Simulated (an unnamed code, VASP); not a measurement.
# Cross-check of NaCl (Fm-3m) between VASP and the unnamed code

Aim: how closely do two programs agree when they are given the same cell, functional and k mesh? The cell is taken from a series of runs on this material, whose earlier steps may have relaxed, scaled, displaced or heated it; both programs get it as it stands.

Program: the unnamed code. Level of theory: plane waves, with VASP 6.6.1 beside it; HSE06. Results are calculated unless marked as measured.

## 1. The structure

Symmetry: Fm-3m, No. 225, cubic system. The conventional cell has a = 5.602 Å, b = 5.602 Å, c = 5.602 Å, α = 90.00°, β = 90.00°, γ = 90.00°. Nearest to Na lie 6 Cl at 2.80 Å. Cl has 6 Na at 2.80 Å nearest. Farther neighbours and most contacts between anions are not listed.

Structure file:

```xyz
2
Lattice="0.0000 2.8010 2.8010 2.8010 0.0000 2.8010 2.8010 2.8010 0.0000" Properties=species:S:1:pos:R:3 pbc="T T T"
Na    0.0000    0.0000    0.0000
Cl    2.8010    2.8010    2.8010
```

## 2. VASP: single point, HSE06

With cell and atoms fixed, the geometry can't cause a difference; cores, projectors, grids and the points listed under the comparison can.

Lines of VASP's logs that name or quote its potential files are left out.

The run reads the wave functions of an earlier VASP run, which isn't shown here.

File INCAR:

```
SYSTEM = NaCl
PREC = Accurate
ENCUT = 400
EDIFF = 1E-06
NELM = 100
ISMEAR = 0
SIGMA = 0.01
LREAL = .FALSE.
ALGO = Normal
LHFCALC = .TRUE.
AEXX = 0.25
GGA = PE
HFSCREEN = 0.208
LASPH = .TRUE.
NBANDS = 13
PRECFOCK = Fast
LORBIT = 11
LWAVE = .FALSE.
LCHARG = .FALSE.
KPAR = 8
ISIF = 2
```

File POSCAR:

```
NaCl
1.0
    0.0000000000      2.8009606349      2.8009606349
    2.8009606349      0.0000000000      2.8009606349
    2.8009606349      2.8009606349      0.0000000000
Na Cl
1 1
Direct
    0.0000000000      0.0000000000      0.0000000000
    0.5000000000      0.5000000000      0.5000000000
```

File KPOINTS:

```
Automatic mesh
0
Gamma
6 6 6
0 0 0
```

PAW data sets: Na_pv and Cl (PBE family, release 64).

The run is started by

```
$ mpirun -np 8 vasp_std
```

Numbers of over 12 decimals in the logs are rounded to 6 here.

What it wrote:

```text
[banner, memory and clock lines left out]
running    8 mpi-ranks, on    1 nodes
 distrk:  each k-point on    1 cores,    8 groups
 distr:  one band on    1 cores,    1 groups

 POSCAR found type information on POSCAR NaCl
 POSCAR found :  2 types and       2 ions
|                                                                             |
|           W    W    AA    RRRRR   N    N  II  N    N   GGGG   !!!           |
|           W    W   A  A   R    R  NN   N  II  NN   N  G    G  !!!           |
|           W    W  A    A  R    R  N N  N  II  N N  N  G       !!!           |
|           W WW W  AAAAAA  RRRRR   N  N N  II  N  N N  G  GGG   !            |
|           WW  WW  A    A  R   R   N   NN  II  N   NN  G    G                |
|           W    W  A    A  R    R  N    N  II  N    N   GGGG   !!!           |
|                                                                             |
|     For optimal performance we recommend to set                             |
|       NCORE = 2 up to number-of-cores-per-socket                            |
|     NCORE specifies how many cores store one orbital (NPAR=cpu/NCORE).      |
|     This setting can greatly improve the performance of VASP for DFT.       |
|     The default, NCORE=1 might be grossly inefficient on modern             |
|     multi-core architectures or massively parallel machines. Do your        |
|     Unfortunately you need to use the default for GW and RPA                |
|     calculations (for HF NCORE is supported but not extensively tested      |
|     yet).                                                                   |
|                                                                             |

 LDA part: xc-table for (Slater+PW92), standard interpolation
 found WAVECAR, reading the header
 POSCAR, INCAR and KPOINTS ok, starting setup
 FFT: planning ... GRIDC
 FFT: planning ... GRID_SOFT
 FFT: planning ... GRID
 reading WAVECAR
 the WAVECAR file was read successfully
 initial charge from wavefunction
 entering main loop
       N       E                     dE             d eps       ncg     rms          rms(c)
DAV:   1    -0.787466185383E+01   -0.78747E+01   -0.13189E-01   416   0.335E+00    0.430E-01
DAV:   2    -0.787555865607E+01   -0.89680E-03   -0.79592E-03   446   0.118E+00    0.306E-01
DAV:   3    -0.787535283332E+01    0.20582E-03   -0.62197E-04   511   0.373E-01    0.179E-01
DAV:   4    -0.787533004165E+01    0.22792E-04   -0.78522E-05   516   0.129E-01    0.107E-01
DAV:   5    -0.787532908850E+01    0.95315E-06   -0.13075E-05   521   0.461E-02    0.632E-02
DAV:   6    -0.787533015306E+01   -0.10646E-05   -0.26629E-06   466   0.193E-02    0.369E-02
DAV:   7    -0.787533089592E+01   -0.74286E-06   -0.92452E-07   441   0.101E-02
   1 F= -.78753309E+01 E0= -.78753309E+01  d E =-.124578E-56
```

Hardware: 8 MPI ranks of Intel Xeon Platinum 8375C at 2.90GHz (Ice Lake), shared host.

From OUTCAR (step 2):

```text
ion  position               nearest neighbor table
   1  0.000  0.000  0.000-
   2  0.500  0.500  0.500-

  LATTYP: Found a face centered cubic cell.
 ALAT       =     5.6019212698

 Subroutine GETGRP returns: Found 48 space group operations
 (whereof 48 operations were pure point group operations)

The static configuration has the point symmetry O_h .

 Found     16 irreducible k-points:

   k-points           NKPTS =     16   k-points in BZ     NKDIM =    216   number of bands    NBANDS=     13

   dimension x,y,z NGX =    28 NGY =   28 NGZ =   28
   dimension x,y,z NGXF=    56 NGYF=   56 NGZF=   56

   ENCUT  =  400.0 eV  29.40 Ry    5.42 a.u.   6.46  6.46  6.46*2*pi/ulx,y,z

   NELECT =      14.0000    total number of electrons

 k-points in reciprocal lattice and weights: Automatic mesh
   0.00000000  0.00000000  0.00000000       0.005
   0.16666667  0.00000000  0.00000000       0.037
   0.33333333  0.00000000  0.00000000       0.037
   0.50000000  0.00000000  0.00000000       0.019
   0.16666667  0.16666667  0.00000000       0.028
   0.33333333  0.16666667  0.00000000       0.111
   0.50000000  0.16666667  0.00000000       0.111
  -0.33333333  0.16666667  0.00000000       0.111
  -0.16666667  0.16666667  0.00000000       0.056
[...]
-0.33333333  0.33333333  0.16666667       0.111
  -0.33333333  0.50000000  0.16666667       0.056

  exchange ACFDT corr.  =         0.00000000  see jH, gK, PRB 81, 115126

 average (electrostatic) potential at core
       1 -41.0070       2 -89.5848

 E-fermi :  -1.4960

 k-point     1 :       0.0000    0.0000    0.0000
  band No.  band energies     occupation
    ...
      3     -24.4468      2.00000
      4     -15.5080      2.00000
      5      -1.6063      2.00000
      6      -1.6063      2.00000
      7      -1.6063      2.00000
      8       4.9486      0.00000
      9      11.0342      0.00000
     10      11.0342      0.00000
     11      11.0342      0.00000
     12      13.3898      0.00000
    ...

 k-point     2 :       0.1667    0.0000    0.0000
  band No.  band energies     occupation
    ...
      3     -24.4472      2.00000
      4     -15.4160      2.00000
      5      -2.2451      2.00000
      6      -1.6836      2.00000
      7      -1.6836      2.00000
      8       5.7882      0.00000
      9      10.2013      0.00000
     10      11.3439      0.00000
     11      11.3439      0.00000
     12      13.0489      0.00000
    ...

 k-point     3 :       0.3333    0.0000    0.0000
  band No.  band energies     occupation
    ...
      3     -24.4480      2.00000
      4     -15.2235      2.00000
      5      -3.2723      2.00000
      6      -1.8314      2.00000
      7      -1.8314      2.00000
      8       6.8910      0.00000
      9      10.0902      0.00000
     10      11.1811      0.00000
     11      11.1811      0.00000
     12      14.1782      0.00000
    ...

  Total        0.1584493      0.1584493      0.1584493      0.0000000      0.0000000     -0.0000000
  in kB        5.7763020      5.7763020      5.7763020      0.0000000      0.0000000     -0.0000000
  external PRESSURE =       5.7763020 kB  Pullay stress =       0.0000000 kB

  energy-cutoff  :      400.00
  volume of cell :       43.95
      direct lattice vectors                 reciprocal lattice vectors
     0.000000000  2.800960635  2.800960635    -0.178510185  0.178510185  0.178510185
     2.800960635  0.000000000  2.800960635     0.178510185 -0.178510185  0.178510185
     2.800960635  2.800960635  0.000000000     0.178510185  0.178510185 -0.178510185

 POSITION                                       TOTAL-FORCE (eV/Angst)
 -----------------------------------------------------------------------------------
      0.00000      0.00000      0.00000         0.000000     -0.000000      0.000000
      2.80096      2.80096      2.80096        -0.000000      0.000000      0.000000
 -----------------------------------------------------------------------------------
    total drift:                                0.000000      0.000000      0.000000

  FREE ENERGIE OF THE ION-ELECTRON SYSTEM (eV)
  ---------------------------------------------------
  free  energy   TOTEN  =        -7.8753308959 eV

  energy  without entropy=       -7.8753308959  energy(sigma->0) =       -7.87533090

 total charge
# of ion       s       p       d       tot
------------------------------------------
    1        0.041   5.986   0.000   6.026
    2        1.581   3.606   0.000   5.188
--------------------------------------------------
tot          1.622   9.592   0.000  11.214

[... 3 further parts left out ...]
```

The run ends at a pressure of 0.58 GPa.

## 3. The unnamed code: single point, HSE06

The unnamed code runs on its PAW soft_1 files.

The same cell, functional and mesh now go to the unnamed code.

File input.yaml:

```yaml
crystal:
  lattice:
    - [0.0, 2.8009606349, 2.8009606349]
    - [2.8009606349, 0.0, 2.8009606349]
    - [2.8009606349, 2.8009606349, 0.0]
  atoms:
    - { symbol: Na, position: [0.0, 0.0, 0.0] }
    - { symbol: Cl, position: [0.5, 0.5, 0.5] }
basis:
  ecutwfc: 420.0
  ecutrho_ratio: 4
  xc_grid: 2
  precision: f64
hamiltonian:
  xc: hse06
  pseudopotentials:
    kind: paw
    paw:
      folder: soft_1
      Na: "soft_1/Na.paw"
      Cl: "soft_1/Cl.paw"
kpoints:
  mp_grid: { grid: [6, 6, 6] }
scf:
  occupations: { method: fixed }
output:
  eigenvalues: true
checkpoint:
  write: "../edges.hybq.run"
  compress: false
  write_wavefunctions: true
  write_every: 100000
```

The run is started by

```
$ dft run input.yaml --threads 4 --pin off --max-ram 14131MiB --backend cpu --events-out ev --progress --plain --runs-dir out
```

What it wrote:

```text
Engine: dft, aarch64-unknown-linux-gnu
Pseudopotentials: kind: paw
Pseudopotential: Na, paw, valence charge 9, recommended cutoff 420 eV (normal), soft_1/Na.paw
Pseudopotential: Cl, paw, valence charge 7, recommended cutoff 420 eV (normal), soft_1/Cl.paw
Functional definition: HSE06
  parameter a = 0.25
  parameter omega = 0.11/bohr
  exchange = pbe_x - a*pbe_x_sr(omega) + a*exact_x_sr(omega)
  correlation = pbe_c
davidson cushion auto → on  (no smearing: the cushion is to keep the highest requested band from converging to the state above it; pin scf.eigensolver.cushion to override)
Crystal: 2 atoms, lattice volume = 43.949 Å³
Basis set: ecut = 420 eV, 869 PW (Γ), exchange–correlation on 54×54×54 points (8 copies of the dense FFT grid, shifted against one another)
Bands: 12, of which v1, the nominal top of the filled ones, is band 8 counted from 1 (7 counted from 0)
Symmetry: 48 space group operations
Space group: Fm-3m (ITA 225), of the structure as read, at distance tolerance 3.5e-5 Å
k-points: 16 of 216
Non-local potential: Na, projectors of the file, l = 0: 3, l = 1: 2, l = 2: 1
Non-local potential: Cl, projectors of the file, l = 0: 2, l = 1: 2, l = 2: 1
PAW form: soft (Blöchl's): semilocal exchange-correlation on the pseudo side does not see the compensation charge
PAW frozen core: Na, regenerated for the run's functional, and the local potential with it (the file was generated under x = pbe(κ = 0.804, μ = 0.219515), c = pbe(β = 0.066725))
PAW frozen core: Cl, regenerated for the run's functional, and the local potential with it (the file was generated under x = pbe(κ = 0.804, μ = 0.219515), c = pbe(β = 0.066725))
PAW one-centre angular grid: Na, 110 points (default); XC on 96 Gauss nodes
PAW one-centre angular grid: Cl, 110 points (default); XC on 64 Gauss nodes
Initial density: superposition of atomic densities (chi_scale 0.1, normalization cell, long waves kept (reshape's long-wave potential 0.00 eV rms))
Initial wavefunctions: pseudopotential atomic-orbital guess
Functional: x = pbe(κ = 0.804, μ = 0.219515), c = pbe(β = 0.066725), warm-up for x = pbe(κ = 0.804, μ = 0.219515) + 0.25 (exact − pbe) at short range (hse, ω = 0.207870 Å⁻¹), c = pbe(β = 0.066725); HSE06 as pw.x's `hse` composes it (authors' and Libxc's form: `xc: wpbeh`)
SCF iter   1: F=—  HF=-2570.489713 eV  |F-HF|=—  |Δ(HF+E_count)|=         —  Δρ=7.51e-2  dr2=1.95e0  ethr=1.00e-1  ⟨swp⟩=6.4  Hψ=692  notcnv=0
preconditioner: auto → none  [insulator: Δε(μ)=4.049 eV  Ē_g=12.857 eV  n_scr=14 (ndim 8)  ℏωp=15.8 eV  f_vac=0.000]
iter 2 solved again at ethr=6.95e-4 eV; its pass at ethr=1.22e-2 eV (dr2=1.11e-1 eV) is discarded
SCF iter   2: F=—  HF=-2569.569001 eV  |F-HF|=—  |Δ(HF+E_count)|=   9.21e-1  Δρ=1.48e-2  dr2=1.12e-1  ethr=6.95e-4  ⟨swp⟩=2.4  Hψ=1019  notcnv=0
SCF iter   3: F=—  HF=-2569.544772 eV  |F-HF|=—  |Δ(HF+E_count)|=   2.42e-2  Δρ=5.73e-3  dr2=1.29e-2  ethr=6.95e-4  ⟨swp⟩=2.0  Hψ=448  notcnv=0
SCF iter   4: F=-2569.545484 eV  HF=-2569.545585 eV  |F-HF|=1.01e-4  |Δ(HF+E_count)|=   8.13e-4  Δρ=1.24e-3  dr2=9.90e-4  ethr=8.06e-5  ⟨swp⟩=4.1  Hψ=565  notcnv=0  defer=2
SCF 1 stopped early in 4 iterations: F = -2569.545484 eV  dr2 = 9.90e-4
  greatest PAW one-centre occupation: 0.999 electrons in one spin orbital (limit 2), on the Na atom at site 0 (counted from 0), in its partial waves of l = 0
Initial density: handed on by an earlier stage of this run
Initial wavefunctions: those handed on with the density
Functional: x = pbe(κ = 0.804, μ = 0.219515) + 0.25 (exact − pbe) at short range (hse, ω = 0.207870 Å⁻¹), c = pbe(β = 0.066725); HSE06 as pw.x's `hse` composes it (authors' and Libxc's form: `xc: wpbeh`)
Exchange kernel: α = 0.2500, screened, ω = 0.2079 Å⁻¹, Wigner–Seitz truncation, v(0) = 1046.5885 eV·Å³, q-mesh 6×6×6, nearest image of the exchange supercell L = 23.77 Å, pair-density grid 15×15×15, without the augmentation charges, whose exchange is taken in its separable form by FFT convolution over the k-point mesh (sized by the pseudopotential files, 24×24×24 at the most), smooth part of the exact exchange by density-matrix convolution
Frozen-core exchange: fock
SCF iter   1: F=—  HF=-2570.499732 eV  |F-HF|=—  |Δ(HF+E_count)|=         —  Δρ=5.65e-3  dr2=9.51e-3  ethr=6.19e-5  ⟨swp⟩=5.2  Hψ=778  notcnv=0
preconditioner: auto → none  [insulator: Δε(μ)=6.538 eV  Ē_g=15.537 eV  n_scr=14 (ndim 8)  ℏωp=15.8 eV  f_vac=0.018]
SCF iter   2: F=—  HF=-2570.496871 eV  |F-HF|=—  |Δ(HF+E_count)|=   2.86e-3  Δρ=1.53e-3  dr2=7.77e-4  ethr=5.41e-5  ⟨swp⟩=3.0  Hψ=499  notcnv=0
SCF iter   3: F=—  HF=-2570.498141 eV  |F-HF|=—  |Δ(HF+E_count)|=   1.27e-3  Δρ=4.80e-4  dr2=7.51e-5  ethr=3.91e-6  ⟨swp⟩=3.1  Hψ=492  notcnv=0  defer=1
SCF iter   4: F=—  HF=-2570.498130 eV  |F-HF|=—  |Δ(HF+E_count)|=   1.05e-5  Δρ=6.99e-5  dr2=2.79e-6  ethr=4.17e-7  ⟨swp⟩=3.2  Hψ=496  notcnv=0  defer=1
SCF iter   5: F=-2570.498131 eV  HF=-2570.498131 eV  |F-HF|=2.61e-7  |Δ(HF+E_count)|=   5.50e-7  Δρ=7.29e-6  dr2=6.84e-7  ethr=1.32e-8  ⟨swp⟩=3.1  Hψ=602  notcnv=0  defer=1
SCF 2 stopped early in 5 iterations: F = -2570.498131 eV  dr2 = 6.84e-7
hybrid outer 1: dexx = +1.810e-3 eV, tail = 1.36e-5 eV
Exchange kernel: α = 0.2500, screened, ω = 0.2079 Å⁻¹, Wigner–Seitz truncation, v(0) = 1046.5885 eV·Å³, q-mesh 6×6×6, nearest image of the exchange supercell L = 23.77 Å, pair-density grid 15×15×15, without the augmentation charges, whose exchange is taken in its separable form by FFT convolution over the k-point mesh (sized by the pseudopotential files, 24×24×24 at the most), smooth part of the exact exchange by density-matrix convolution
Frozen-core exchange: fock
SCF iter   1: F=—  HF=-2570.498082 eV  |F-HF|=—  |Δ(HF+E_count)|=         —  Δρ=5.39e-5  dr2=6.17e-7  ethr=4.24e-7  ⟨swp⟩=2.2  Hψ=453  notcnv=0
preconditioner: auto → none  [insulator: Δε(μ)=6.565 eV  Ē_g=15.537 eV  n_scr=14 (ndim 8)  ℏωp=15.8 eV  f_vac=0.032]
iter 2 solved again at ethr=1.98e-11 eV; its pass at ethr=3.38e-9 eV (dr2=3.17e-9 eV) is discarded
SCF iter   2: F=-2570.498082 eV  HF=-2570.498082 eV  |F-HF|=5.03e-9  |Δ(HF+E_count)|=   2.22e-7  Δρ=5.19e-6  dr2=1.01e-8  ethr=1.98e-11  ⟨swp⟩=3.1  Hψ=1139  notcnv=0  defer=1
SCF 3 converged in 2 iterations: F = -2570.498082 eV  dr2 = 1.01e-8
hybrid outer 2: dexx = +6.517e-8 eV, tail = 2.55e-8 eV, Δε = 2.65e-3 eV (about 2.23e-4 eV left of the loop's levels)
the search or the solves at the SCF's close seem to have found levels that the self-consistency loop had missed (the run counts 2). By its estimate they hold under 1e-12 electrons; where the run keeps them, the occupations were computed again with them
hybrid SCF converged: 2 outer / 7 inner (+4 warm-up), last move |dexx| = 6.52e-8 eV, tail = 2.55e-8 eV
Stability not checked: this state was not tested for a lower state beside it, because the functional holds exact exchange (a hybrid, or Hartree-Fock), whose exchange loop this test does not read (fock_operator; see scf.lower_state_search)
Free energy (F): -2570.498082 eV
Frozen-core exchange: fock
Harris-Foulkes:  -2570.498082 eV  (|F-HF|=5.03e-9)
Internal energy: -2570.498082 eV  (E = F + TS)
E sigma→0 (E₀):  -2570.498082 eV
Fermi energy:    0.207852 eV
--- Per-component energies (eV) ---
  E_band       = -271.062813
  E_kinetic    = 267.887131
  E_local      = -1670.976155  (includes V_loc(G=0)·N_el)
  E_nonlocal   = 309.751824
  E_hartree    = 564.604045
  E_xc         = -117.127589
  E_vxc        = -132.292053  (∫ρ·V_xc dr)
  E_exx        = -58.447536  (= α·E_x^exact, valence–valence)
  E_paw        = -923.527763  (= ΣΔE_a)
  E_vpaw       = -57.746018  (= ΣTr[D̂ρ^β])
  E_aug_tail   = 0.000122  (compensation charges beyond the density's cutoff)
  E_ewald      = -942.517099
  E_core_change = -0.145062  (= ΣΔE_core)
  E_smearing   = -0.000000  (= −TS)
  E_closure    = -0.000000  (closes the sum)
  Σ components = -2570.498082   (vs F -2570.498082, Δ=4.55e-13)
--- Band table (eV; the first three rows and the last of 16) ---
  k-point 0: bands = [... 4 lower, -13.6883, 0.2079, 0.2079, 0.2079, 6.7730, 12.7834, 12.7834, 12.7834]
  k-point 1: bands = [... 4 lower, -13.5968, -0.4301, 0.1303, 0.1303, 7.6118, 11.9783, 13.0910, 13.0910]
  k-point 2: bands = [... 4 lower, -13.4056, -1.4560, -0.0179, -0.0179, 8.7076, 11.8967, 12.9368, 12.9368]
  k-point 15: bands = [... 4 lower, -13.2339, -1.3791, -0.8002, -0.5771, 10.1616, 10.4816, 12.3023, 13.9662]
```

Elapsed: 3.3 s, on 4 threads of Arm Neoverse V2, shared host; peak memory 0.94 GiB.

Reading the cycles: dr2 is the Hartree energy of the density residual (eV), the measure of convergence; HF is the Harris–Foulkes estimate of the energy, which meets the free energy F at convergence.

## 4. Differences

Known differences besides the potentials themselves: exact exchange at q = 0 is treated differently, which shows on coarse meshes; VASP keeps PBE cores, the unnamed code makes them for the functional; fixed occupations in the unnamed code, narrow Gaussian smearing in VASP; the data sets hold 16 valence electrons in the unnamed code (on its PAW soft_1 files) and 14 in VASP; the cutoff is 420 eV in the unnamed code and 400 eV in VASP; VASP takes a coarser grid for exact exchange (PRECFOCK = Fast). Total energies have different zeros and are not compared.

Both answers:

```
              quantity  unnamed  VASP  difference
gap on the k mesh (eV)   6.565  6.555      +0.010
```

A gap on the mesh is an upper bound, since the band edges may lie between its points.

## 5. Summary of results

| Item | Value |
| --- | --- |
| difference in gap on the k mesh (single point, HSE06) | 0.010 eV |

What this shows: The difference in gap on the k mesh is 0.010 eV (single point, HSE06), within the 0.08 eV picked in this series as the mark of a large difference. The data sets hold unlike numbers of valence electrons (16 in the unnamed code and 14 in VASP), so part of the differences may come from the potentials. Such differences can come from data sets, numerical settings and the points named under the comparisons, not from the functional's error against experiment.

[Lines on the potential files, build, host, timing and source positions are cut from VASP's logs without a mark.]

[Logs are printed without paths, hosts, clocks, repeated set-up lines and the standing remarks that a program may print on its own settings, such as how far it seeks lower states.]

[Hosts, paths, dates, database ids (printed as entryN), source tags and the programs' standing remarks are cut or masked in the printed files.]

[VASP runs that did not converge can be left out without a line of their own.]
